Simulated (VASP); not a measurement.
# Ga12O17 (a cell with a defect) in VASP: further runs

Ga12O17 (a cell with a defect) is run at these levels: HSE06; tasks: single point.

Everything below comes from runs of VASP 6.6.1. Logs are shortened: lines on timing, memory, paths and dates and some standing lists are left out, and cuts for length are marked.

### Step 1. The cell of the first run

The cell holds a defect, 29 atoms: a = 9.142 Å, b = 5.810 Å, c = 6.325 Å, α = 103.29°, β = 103.94°, γ = 90.00°.

### Step 2. Single point, HSE06

POSCAR

```
Ga12O17
1.0
    0.0000000000      9.1418962937      0.0000000000
   -1.3802272557      0.0000000000      5.6439588165
    6.1389769124     -1.5236493823      0.0039334897
Ga O
12 17
Direct
    0.1161534545      0.6893191203      0.6864562850
    0.2136096161      0.3007883797      0.3131921781
    0.3038250600      0.2112143820      0.8222735096
    0.0318466989      0.7881511559      0.1736698173
    0.4465570647      0.6968971019      0.6908587032
    0.5571176280      0.3016093649      0.3111869614
    0.6358373781      0.2108035128      0.8128058029
    0.3699350280      0.7636191937      0.2202788653
    0.7806909223      0.6874954478      0.6786729045
    0.8863823309      0.3149893536      0.3144581463
    0.9683657737      0.2051076930      0.8143213420
    0.6937902593      0.7912746148      0.1735040401
    0.1739700360      0.7511178651      0.0094414347
    0.1630115762      0.2646844399      0.9901490701
    0.2789995975      0.4408744172      0.6457174491
    0.0579689572      0.5594686678      0.3450662666
    0.0514882804      0.1038027472      0.3269425361
    0.2766407601      0.8982435195      0.6670062211
    0.4968772153      0.7534478812      0.0109426642
    0.5005473652      0.2663067621      0.9896058617
    0.6027038242      0.4427536445      0.6431986867
    0.3867015940      0.1191071808      0.3181843420
    0.6132319706      0.8946828330      0.6711719623
    0.8342218042      0.7409450076      0.0033788416
    0.8307196051      0.2565655642      0.9882090365
    0.9417695377      0.4383504555      0.6509245234
    0.7240785940      0.5603166144      0.3422741806
    0.7246637010      0.1055094759      0.3301008414
    0.9455217795      0.8907202039      0.6671498880
```

INCAR.step1

```
SYSTEM = Ga12O17
  ALGO = Normal
  EDIFF = 1E-5
  ENCUT = 520
  GGA = PE
  ISIF = 2
  ISMEAR = 0
  LASPH = .TRUE.
  LREAL = Auto
  LUSENCCL = .FALSE.
  LWAVE = .TRUE.
  NBANDS = 149
  NELM = 60
  PREC = Accurate
  SIGMA = 0.01
```

INCAR.step2

```
SYSTEM = Ga12O17
  ALGO = Normal
  EDIFF = 1E-7
  ENCUT = 520
  GGA = PE
  HFSCREEN = 0.2079
  ISIF = 2
  ISMEAR = 0
  ISTART = 1
  LASPH = .TRUE.
  LCHARG = .TRUE.
  LELF = .TRUE.
  LHFCALC = .TRUE.
  LREAL = Auto
  LUSENCCL = .FALSE.
  LVHAR = .TRUE.
  LWAVE = .FALSE.
  NBANDS = 149
  NELM = 60
  PREC = Accurate
  PRECFOCK = Fast
  SIGMA = 0.01
```

KPOINTS

```
k-points
0
G
  1 1 1
  0 0 0
```

Potentials or basis: VASP PAW PBE potentials, release 64 (Ga_d, O).

On the command line:

```bash
> cat potpaw_PBE.64/Ga_d/POTCAR potpaw_PBE.64/O/POTCAR > POTCAR
> cp INCAR.step1 INCAR
> mpirun -np 1 vasp_gam > vasp.out
> cp INCAR.step2 INCAR
> mpirun -np 1 vasp_gam > vasp.out
```

OUTCAR:

```text
SYSTEM = Ga12O17
   EDIFF = 1E-7
   ENCUT = 520
   GGA = PE
   HFSCREEN = 0.2079
   ISIF = 2
   ISMEAR = 0
   ISTART = 1
   LASPH = .TRUE.
   LHFCALC = .TRUE.
   LREAL = Auto
   NELM = 60
   PREC = Accurate
   PRECFOCK = Fast

 ion  position               nearest neighbor table
   1  0.116  0.689  0.686-  13 1.93  29 1.95  18 1.95  16 2.05  15 2.09  26 2.10
   2  0.214  0.301  0.313-  22 1.90  17 1.90  14 1.94  15 2.01  16 2.08
   3  0.304  0.211  0.822-  20 1.84  14 1.84  18 1.84  15 1.91
   4  0.032  0.788  0.174-  13 1.83  24 1.85  17 1.85  16 1.88
   5  0.447  0.697  0.691-  19 1.91  18 1.94  23 1.95  15 2.06  21 2.08
   6  0.557  0.302  0.311-  22 1.90  28 1.91  20 1.94  21 2.01  27 2.09
   7  0.636  0.211  0.813-  23 1.84  20 1.84  25 1.84  21 1.89
   8  0.370  0.764  0.220-  13 1.95  19 1.95  22 2.01
   9  0.781  0.687  0.679-  29 1.94  24 1.94  23 1.95  27 2.02  26 2.07  21 2.10
  10  0.886  0.315  0.314-  17 1.94  28 1.95  25 1.95  26 2.02  16 2.06  27 2.07
  11  0.968  0.205  0.814-  29 1.84  14 1.84  25 1.84  26 1.87
  12  0.694  0.791  0.174-  19 1.83  24 1.85  28 1.85  27 1.88
  13  0.174  0.751  0.009-   4 1.83   1 1.93   8 1.95
  14  0.163  0.265  0.990-   3 1.84  11 1.84   2 1.94
  15  0.279  0.441  0.646-   3 1.91   2 2.01   5 2.06   1 2.09
  16  0.058  0.559  0.345-   4 1.88   1 2.05  10 2.06   2 2.08
  17  0.051  0.104  0.327-   4 1.85   2 1.90  10 1.94
  18  0.277  0.898  0.667-   3 1.84   5 1.94   1 1.95
  19  0.497  0.753  0.011-  12 1.83   5 1.91   8 1.95
  20  0.501  0.266  0.990-   3 1.84   7 1.84   6 1.94
  21  0.603  0.443  0.643-   7 1.89   6 2.01   5 2.08   9 2.10
  22  0.387  0.119  0.318-   6 1.90   2 1.90   8 2.01
  23  0.613  0.895  0.671-   7 1.84   9 1.95   5 1.95
  24  0.834  0.741  0.003-  12 1.85   4 1.85   9 1.94
  25  0.831  0.257  0.988-   7 1.84  11 1.84  10 1.95
  26  0.942  0.438  0.651-  11 1.87  10 2.02   9 2.07   1 2.10
  27  0.724  0.560  0.342-  12 1.88   9 2.02  10 2.07   6 2.09
  28  0.725  0.106  0.330-  12 1.85   6 1.91  10 1.95
  29  0.946  0.891  0.667-  11 1.84   9 1.94   1 1.95

  LATTYP: Found a triclinic cell.
 ALAT       =     5.8102752430
 B/A-ratio  =     1.6388329276
 C/A-ratio  =     2.7500913839
 COS(alpha) =     0.0094019705
 COS(beta)  =     0.5451960484
 COS(gamma) =     0.7629395903

  Lattice vectors:

 A1 = (   1.3802272557,   0.0000000000,  -5.6439588165)
 A2 = (   7.5192041681,  -1.5236493823,  -5.6400253268)
 A3 = (  -9.5174993134,  -6.0945975291, -11.2957846124)

Analysis of symmetry for initial positions (statically):
=====================================================================
 Subroutine PRICEL returns:
 Original cell was already a primitive cell.

 Routine SETGRP: Setting up the symmetry group for a
[... 167 lines left out ...]
   IALGO  =     38    algorithm
   IMIX   =      1    mixing-type and parameters
     AMIX     =   0.40;   BMIX     =  1.00
     AMIX_MAG =   1.60;   BMIX_MAG =  1.00
  volume/ion in A,a.u.               =      10.92        73.72
  Fermi-wavevector in a.u.,A,eV,Ry     =   1.528809  2.889031 31.800328  2.337258
  Thomas-Fermi vector in A             =   2.636517
   LORBIT       =      0    0 simple, 1 ext, 2 COOP (PROOUT), +10 PAW based schemes
   GGA     = PE    functional components
   LHFCALC =     T    Hartree Fock is set to
   PRECFOCK=fast      Normal, Fast or Accurate (Low or Medium for compatibility)
   ENCUT4O =  -1.0   cutoff for four orbital integrals eV
   NKREDX  =     1    reduce k-point grid by
   NKREDY  =     1    reduce k-point grid by
   NKREDZ  =     1    reduce k-point grid by
   AEXX    =    0.2500 exact exchange contribution
   HFSCREEN=    0.2079 screening length (either q_TF or 0.3 A-1)
   HFSCREENC=   0.2079 screening length for correlation (either q_TF or 0.3 A-1)
   ENCUTFOCK=  -1.0 apply spherical cutoff to Coloumb kernel
   IVDW    =     0    specifies the selected vdW correction
   LEPSILON=     F    determine dielectric tensor
   LRPA    =     F    only Hartree local field effects (RPA)
 non-spin polarized calculation
 Gauss-broadening in eV      SIGMA  =   0.01
  energy-cutoff  :      520.00
  volume of cell :      316.80
 maximum number of plane-waves:      4264
 NGX is ok and might be reduce to    70
  NGX = 36; NGY = 24; NGZ = 24

 number of electron     257.9999986 magnetization

 Free energy of the ion-electron system (eV)
  ---------------------------------------------------
  ext. energy  EPLUGINS =         0.00000000
  ---------------------------------------------------
  free energy    TOTEN  =      -213.01626105 eV

  energy without entropy =     -213.01626105  energy(sigma->0) =     -213.01626105

 E-fermi :   3.4028     XC(G=0):  -9.3738

 val. band max:        3.2740400962   @ k =   0.0000   0.0000   0.0000
 cond. band min:       7.5529991926   @ k =   0.0000   0.0000   0.0000
 fundamental gap:      4.2789590965
 Fermi energy:         3.4027553031

 k-point     1 :       0.0000    0.0000    0.0000
  band No.  band energies     occupation
      1     -17.8520      2.00000
      2     -17.2221      2.00000
      3     -17.1340      2.00000
      4     -16.8502      2.00000
      5     -16.7319      2.00000
      6     -16.6806      2.00000
[... 133 lines left out ...]
    140      11.5763      0.00000
    141      11.8934      0.00000
 [bands above 141 left out]

------------------------ aborting loop because EDIFF is reached ----------------------------------------

  FORCE on cell =-STRESS in cart. coord.  units (eV):
  Direction    XX          YY          ZZ          XY          YZ          ZX
  --------------------------------------------------------------------------------------
  -------------------------------------------------------------------------------------
  Total       -8.2028602     -1.6499992      4.9061670     -0.0369539      0.2623565     -3.0176749
  in kB      -41.4850599     -8.3446890     24.8123979     -0.1868904      1.3268392    -15.2615577
  external PRESSURE =      -8.3391170 kB  Pullay stress =       0.0000000 kB

 VOLUME and BASIS-vectors are now :
 -----------------------------------------------------------------------------
  energy-cutoff  :      520.00
  volume of cell :      316.80
      direct lattice vectors                 reciprocal lattice vectors
     0.000000000  9.141896294  0.000000000     0.027144679  0.109386496  0.006638217
    -1.380227256  0.000000000  5.643958816    -0.000113509  0.000000000  0.177152840
     6.138976912 -1.523649382  0.003933490     0.162868072 -0.000000000  0.039829304

 POSITION                                       TOTAL-FORCE (eV/Angst)
 -----------------------------------------------------------------------------------
      3.26272      0.01594      3.89319        -0.203902     -0.175204     -0.005236
      1.50752      1.47560      1.69887         0.039733     -0.468153     -0.019168
      4.75639      1.52468      1.19532         0.013566     -0.115554     -0.044362
     -0.02167      0.02653      4.44898        -0.021040     -0.148981      0.089617
      3.27929      3.02975      3.93598         0.465544     -0.039983      0.073113
      1.49408      4.61897      1.70349         0.160572      0.484616     -0.015922
[... 21 lines left out ...]
      1.88085      6.12184      0.59679        -0.253243     -0.257475     -0.269901
      2.86622      7.62736      5.02981         0.285133      0.000128      0.306351
 -----------------------------------------------------------------------------------
    total drift:                               -0.009588      0.003333      0.000057

  FREE ENERGIE OF THE ION-ELECTRON SYSTEM (eV)
  ---------------------------------------------------
  free  energy   TOTEN  =      -213.0162610548 eV

  energy  without entropy=     -213.0162610548  energy(sigma->0) =     -213.01626105
```

Wall time 8.2 min (1 × NVIDIA H100 80GB with 1 thread of Intel Xeon Platinum 8481C at 2.70GHz (Sapphire Rapids), shared host); peak memory 1.3 GiB.

What came out:

- Free energy: -213.0163 eV
- Pressure: -0.8 GPa
- Largest force: 1.065 eV/Å

Forces in eV/Å, atoms in the order of the input:
```
Ga  -0.204 -0.175 -0.005
Ga   0.040 -0.468 -0.019
Ga   0.014 -0.116 -0.044
Ga  -0.021 -0.149  0.090
Ga   0.466 -0.040  0.073
Ga   0.161  0.485 -0.016
Ga   0.118  0.173  0.021
Ga  -0.885 -0.079  0.588
Ga  -0.057  0.138  0.000
Ga   0.113  0.022  0.021
Ga  -0.012 -0.087 -0.097
Ga  -0.009  0.267  0.105
O    0.441  0.122 -0.158
O   -0.106  0.286 -0.055
O   -0.243  0.089 -0.156
O    0.120  0.299  0.317
O   -0.233  0.102 -0.261
O    0.090  0.244  0.121
O    0.457 -0.134 -0.132
O   -0.120 -0.156 -0.081
O   -0.289 -0.107 -0.310
O    0.054 -0.030 -0.260
O    0.112 -0.136  0.190
O    0.177 -0.084  0.081
O   -0.159  0.067 -0.045
O   -0.200 -0.070 -0.331
O    0.146 -0.205  0.328
O   -0.253 -0.257 -0.270
O    0.285  0.000  0.306
```

Stress tensor (GPa, compression positive):
```
-4.15 -0.02 -1.53
-0.02 -0.83  0.13
-1.53  0.13  2.48
```

Caveat: the k points lie up to 1.11 Å⁻¹ apart, too coarse for converged energies, forces and pressures; the PAW data sets were made with another functional, which shifts forces and pressure a little.

### Step 3. Single point, HSE06, collinear spin

POSCAR

```
Ga12O17
1.0
    0.0000000000      9.1418962937      0.0000000000
   -1.3802272557      0.0000000000      5.6439588165
    6.1389769124     -1.5236493823      0.0039334897
Ga O
12 17
Direct
    0.1143350115      0.6876347758      0.6814007501
    0.2055404759      0.2987401169      0.3118654593
    0.3043396980      0.2100518749      0.8203504977
    0.0286209055      0.7845453374      0.1721391433
    0.4496233956      0.6938429076      0.7101705327
    0.5652838931      0.2966990489      0.3133746958
    0.6349749545      0.2060801722      0.8128324408
    0.3636028126      0.8056332154      0.2046843227
    0.7803222197      0.6857230027      0.6811560552
    0.8866358701      0.3095976046      0.3161585665
    0.9683402977      0.2039364913      0.8149680993
    0.6994460181      0.7875747952      0.1844171830
    0.1721768254      0.7518236933      0.0089908738
    0.1647594247      0.2643001536      0.9910063029
    0.2804852370      0.4421571183      0.6449740142
    0.0584886301      0.5559035510      0.3428821559
    0.0509635919      0.0978257745      0.3307648713
    0.2806750784      0.8933550189      0.6656460511
    0.5006626996      0.7542822462      0.0254959794
    0.5007489811      0.2649878592      0.9933736283
    0.5994225674      0.4415069055      0.6441549993
    0.3861971134      0.1364950597      0.3206603476
    0.6060312279      0.8881939325      0.6641335105
    0.8319060949      0.7363241376      0.0035816736
    0.8297093243      0.2498567504      0.9887169015
    0.9433210053      0.4379061079      0.6523401624
    0.7238499899      0.5539022185      0.3461690230
    0.7282447668      0.1001469902      0.3395179947
    0.9451406859      0.8885067170      0.6683814140
```

INCAR.step1

```
SYSTEM = Ga12O17
  ALGO = Normal
  EDIFF = 1E-5
  ENCUT = 520
  GGA = PE
  ISIF = 2
  ISMEAR = 0
  ISPIN = 2
  LASPH = .TRUE.
  LORBIT = 11
  LREAL = Auto
  LUSENCCL = .FALSE.
  LWAVE = .TRUE.
  MAGMOM = 0 0 0 0 0 0 0 0.08 0 0 0 0 0.06 0.02 0.02 0.01 0 0.04 0.05 0.01 0.02 0.03 0.04 0 0 0 0.01 0 0.01
  NBANDS = 153
  NELECT = 257.0
  NELM = 150
  NUPDOWN = 1.0
  PREC = Accurate
  SIGMA = 0.01
```

INCAR.step2: that of step 2 with these lines changed.

```diff
@@ -8,2 +8,3 @@
   ISMEAR = 0
+  ISPIN = 2
   ISTART = 1
@@ -13,2 +14,3 @@
   LHFCALC = .TRUE.
+  LORBIT = 11
   LREAL = Auto
@@ -17,4 +19,7 @@
   LWAVE = .FALSE.
-  NBANDS = 149
-  NELM = 60
+  MAGMOM = 0 0 0 0 0 0 0 0.08 0 0 0 0 0.06 0.02 0.02 0.01 0 0.04 0.05 0.01 0.02 0.03 0.04 0 0 0 0.01 0 0.01
+  NBANDS = 153
+  NELECT = 257.0
+  NELM = 150
+  NUPDOWN = 1.0
   PREC = Accurate
```

KPOINTS

```
Automatic mesh
0
Gamma
  1 1 1
  0.25 0.25 0.25
```

Potentials or basis: VASP PAW PBE potentials, release 64 (Ga_d, O).

On the command line:

```bash
> cat potpaw_PBE.64/Ga_d/POTCAR potpaw_PBE.64/O/POTCAR > POTCAR
> cp INCAR.step1 INCAR
> mpirun -np 1 vasp_std > vasp.out
> cp INCAR.step2 INCAR
> mpirun -np 1 vasp_std > vasp.out
```

Wall time 19 min (1 × NVIDIA H100 80GB with 1 thread of Intel Xeon Platinum 8481C at 2.70GHz (Sapphire Rapids), shared host); peak memory 1.4 GiB.

The run converged. Its results:

| Item | Value |
| --- | --- |
| Free energy | -219.3234 eV |
| Largest force | 0.201 eV/Å |
| Net moment | 1.00 μB per cell |
| Site moments | Ga +0.00, +0.01, -0.00, +0.28 (each value once); O +0.06, +0.01, +0.00, +0.03, +0.05, +0.04 (each value once) μB |
| Valence electrons inside the program's atomic spheres | Ga 11.52, 11.62, 11.75, 11.80, 11.57, 11.77, 11.65, 11.53, 11.56, 11.83 (each value once); O 5.10, 5.11, 5.07, 5.09, 5.12 (each value once) |

Forces on the atoms (eV/Å):
```
Ga  -0.029 -0.050  0.059
Ga   0.042 -0.118 -0.098
Ga  -0.022 -0.021 -0.023
Ga   0.032 -0.011  0.012
Ga   0.090  0.003  0.071
Ga   0.045  0.109 -0.087
Ga   0.001  0.020 -0.022
Ga  -0.177  0.009  0.087
Ga  -0.040  0.046  0.049
Ga   0.055 -0.001 -0.026
Ga  -0.048  0.000 -0.017
Ga   0.037  0.010  0.016
O    0.094 -0.022  0.023
O   -0.023  0.030 -0.035
O    0.030  0.046 -0.059
O   -0.076  0.047  0.055
O   -0.173  0.053 -0.049
O    0.145  0.046  0.076
O    0.038  0.029  0.023
O   -0.047 -0.029 -0.051
O    0.035 -0.040 -0.095
O   -0.097 -0.005 -0.013
O    0.133 -0.034  0.082
O    0.060 -0.006  0.042
O   -0.075 -0.009 -0.025
O    0.067  0.009 -0.100
O   -0.065 -0.044  0.073
O   -0.180 -0.066 -0.061
O    0.152 -0.002  0.095
```

Caveat: the k points lie up to 1.11 Å⁻¹ apart, too coarse for converged energies, forces and pressures; the cell carries a net charge on a neutralising background, which shifts energy and pressure; the cell is charged against a uniform background, so pressure and absolute levels hang on convention; the PAW data sets were made with another functional, which shifts forces and pressure a little; the total moment is fixed, so each spin has its own Fermi level and the state may be an excited one.
